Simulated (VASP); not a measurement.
A run of VASP 6.6.1:

Contents of INCAR:

```
PREC = Accurate
ENCUT = 520
EDIFF = 1E-7
ISMEAR = -1
SIGMA = 0.05
LREAL = False
LASPH = True
NELM = 100
ALGO = Normal
ISIF = 2
LWAVE = False
LCHARG = False
LMAXMIX = 4
METAGGA = MS2
LMIXTAU = True
NBANDS = 16
```

Contents of KPOINTS:

```
regular mesh
0
Gamma
  11 11 6
```

POSCAR

```
LiRh
1.0
    2.6523004602      0.0000000000      0.0000000000
   -1.3261502301      2.2969595770      0.0000000000
    0.0000000000      0.0000000000      4.3266044100
Rh Li
1 1
Direct
    0.6666666667      0.3333333333      0.0000000000
    0.0000000000      0.0000000000      0.5000000000
```

The input KPOINTS_OPT:

```
path GMKGALHA,LM,KH
15
line-mode
reciprocal
 0.0000000000  0.0000000000  0.0000000000  G
 0.5000000000  0.0000000000  0.0000000000  M

 0.5000000000  0.0000000000  0.0000000000  M
 0.3333333333  0.3333333333  0.0000000000  K

 0.3333333333  0.3333333333  0.0000000000  K
 0.0000000000  0.0000000000  0.0000000000  G

 0.0000000000  0.0000000000  0.0000000000  G
 0.0000000000  0.0000000000  0.5000000000  A

 0.0000000000  0.0000000000  0.5000000000  A
 0.5000000000  0.0000000000  0.5000000000  L

 0.5000000000  0.0000000000  0.5000000000  L
 0.3333333333  0.3333333333  0.5000000000  H

 0.3333333333  0.3333333333  0.5000000000  H
 0.0000000000  0.0000000000  0.5000000000  A

 0.5000000000  0.0000000000  0.5000000000  L
 0.5000000000  0.0000000000  0.0000000000  M

 0.3333333333  0.3333333333  0.0000000000  K
 0.3333333333  0.3333333333  0.5000000000  H
```

Potentials or basis: VASP PAW PBE potentials, release 64 (Rh_pv, Li_sv).

Run with:

```sh
$ cat potpaw_PBE.64/Rh_pv/POTCAR potpaw_PBE.64/Li_sv/POTCAR > POTCAR
$ mpirun -np 1 vasp_std > vasp.out
```

Hardware: 1 thread of Intel(R) Xeon(R) Platinum 8488C (Sapphire Rapids) (shared host).

Problem. How long does it take, and how much memory?

Solution. Wall time 3 min on 1 thread of Intel(R) Xeon(R) Platinum 8488C (Sapphire Rapids), on a shared host, peak memory 0.17 GiB. Counts: scf iterations 48, k points 64.
